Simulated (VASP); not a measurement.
PbAu2, 6 atoms in the cell. It takes space group Fd-3m (No. 227, cubic). The conventional cell has a = 7.927 Å, b = 7.927 Å, c = 7.927 Å, α = 90.00°, β = 90.00°, γ = 90.00°. Pb (site symmetry -43m) has 12 Au at 3.29 Å and 4 Pb at 3.43 Å as nearest neighbours. Around Au (site symmetry -3m) lie 6 Au at 2.80 Å. 

```yaml
Program: VASP 6.6.1
Task: single point
Functional: PBE
Potentials_or_basis: VASP PAW PBE potentials, release 64 (Pb_d, Au)
Cutoff: 520 eV
k_mesh: 6 × 6 × 6
Occupations: gaussian, width 0.012 eV
Spin: no spin polarisation
Further_INCAR_settings: ALGO = Fast; EDIFF = 1e-06; NBANDS = 45
```

Potentials or basis: VASP PAW PBE potentials, release 64 (Pb_d, Au).

Launch:

```bash
$ cat potpaw_PBE.64/Pb_d/POTCAR potpaw_PBE.64/Au/POTCAR > POTCAR
$ mpirun -np 1 vasp_std > vasp.out
```

Hardware: 1 thread of Intel(R) Xeon(R) Platinum 8375C CPU @ 2.90GHz (Ice Lake), on a shared host.

Estimate the wall time of this run.

It took 100 s on 1 thread of Intel(R) Xeon(R) Platinum 8375C CPU @ 2.90GHz (Ice Lake), with other jobs on the host, peak memory 0.29 GiB. Counts: scf iterations 14, k points 16.
